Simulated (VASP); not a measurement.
Runs of VASP 6.6.1 on Ag2Pd3. The cell holds a slab with vacuum, 5 atoms: a = 2.814 Å, b = 2.814 Å, c = 24.358 Å, α = 90.00°, β = 90.00°, γ = 120.00°. 

| task | level | spin | cell | k mesh | smearing | atoms held fixed (from 0) | gap on the mesh (eV) | largest force (eV/Å) | work function (eV) |
| --- | --- | --- | --- | --- | --- | --- | --- | --- | --- |
| relaxation of the atoms | PBE+D3(BJ) | off | atoms relaxed from: the (0 0 1) slab of AgPd, cut from the database cell, not relaxed | 11 × 11 × 1 | gaussian 0.05 eV | [0, 3] | none | - | - |
| relaxation of the atoms | RPBE | off | atoms relaxed from: the (0 0 1) slab of AgPd, cut from the database cell, not relaxed | 11 × 11 × 1 | gaussian 0.05 eV | [0, 3] | none | - | - |
| single point | PBE | off | the (0 0 1) slab of AgPd, cut from the database cell, not relaxed | 11 × 11 × 1 | fermi-dirac 0.05 eV | - | none | 0.11 | 5.37 |
| single point | optPBE-vdW | collinear, antiferromagnetic start, SOC | the (0 0 1) slab of AgPd, cut from the database cell, not relaxed | 8 × 8 × 1 | tetrahedron | - | - | 0.09 | 5.48 |
| work function | PBE | off | the (0 0 1) slab of AgPd, cut from the database cell, not relaxed | 11 × 11 × 1 | gaussian 0.05 eV | - | none | (b) | (a) |

Alike in all rows: potentials or basis VASP PAW PBE potentials, release 64 (Pd, Ag); cutoff (eV) 520.

**Question.** Fill in the values left out.

**Answer.** (a) 5.39; (b) 0.10.

Caveats: the PAW data sets were made with another functional, which shifts forces and pressure a little (some runs).

A k mesh can miss the band edges, and rows without SOC leave out spin-orbit coupling on Ag, Pd.

A gap of «none» marks a metal or a gap under the smearing width.

Timing: 5 timed runs behind this took 1.8 to 45 min of wall time each (median 8.3 min), on one MPI rank of AMD EPYC 9R45 (Zen 5). Of these: PBE single point, 1.8 min; PBE+D3(BJ) relaxation, 8.3 min; RPBE relaxation, 15 min; optPBE-vdW single point with spin-orbit coupling, 45 min. Launch command of the longest: `mpirun -np 1 vasp_ncl > vasp.out`. Each time covers all that its run computed. The hosts were shared with other jobs.
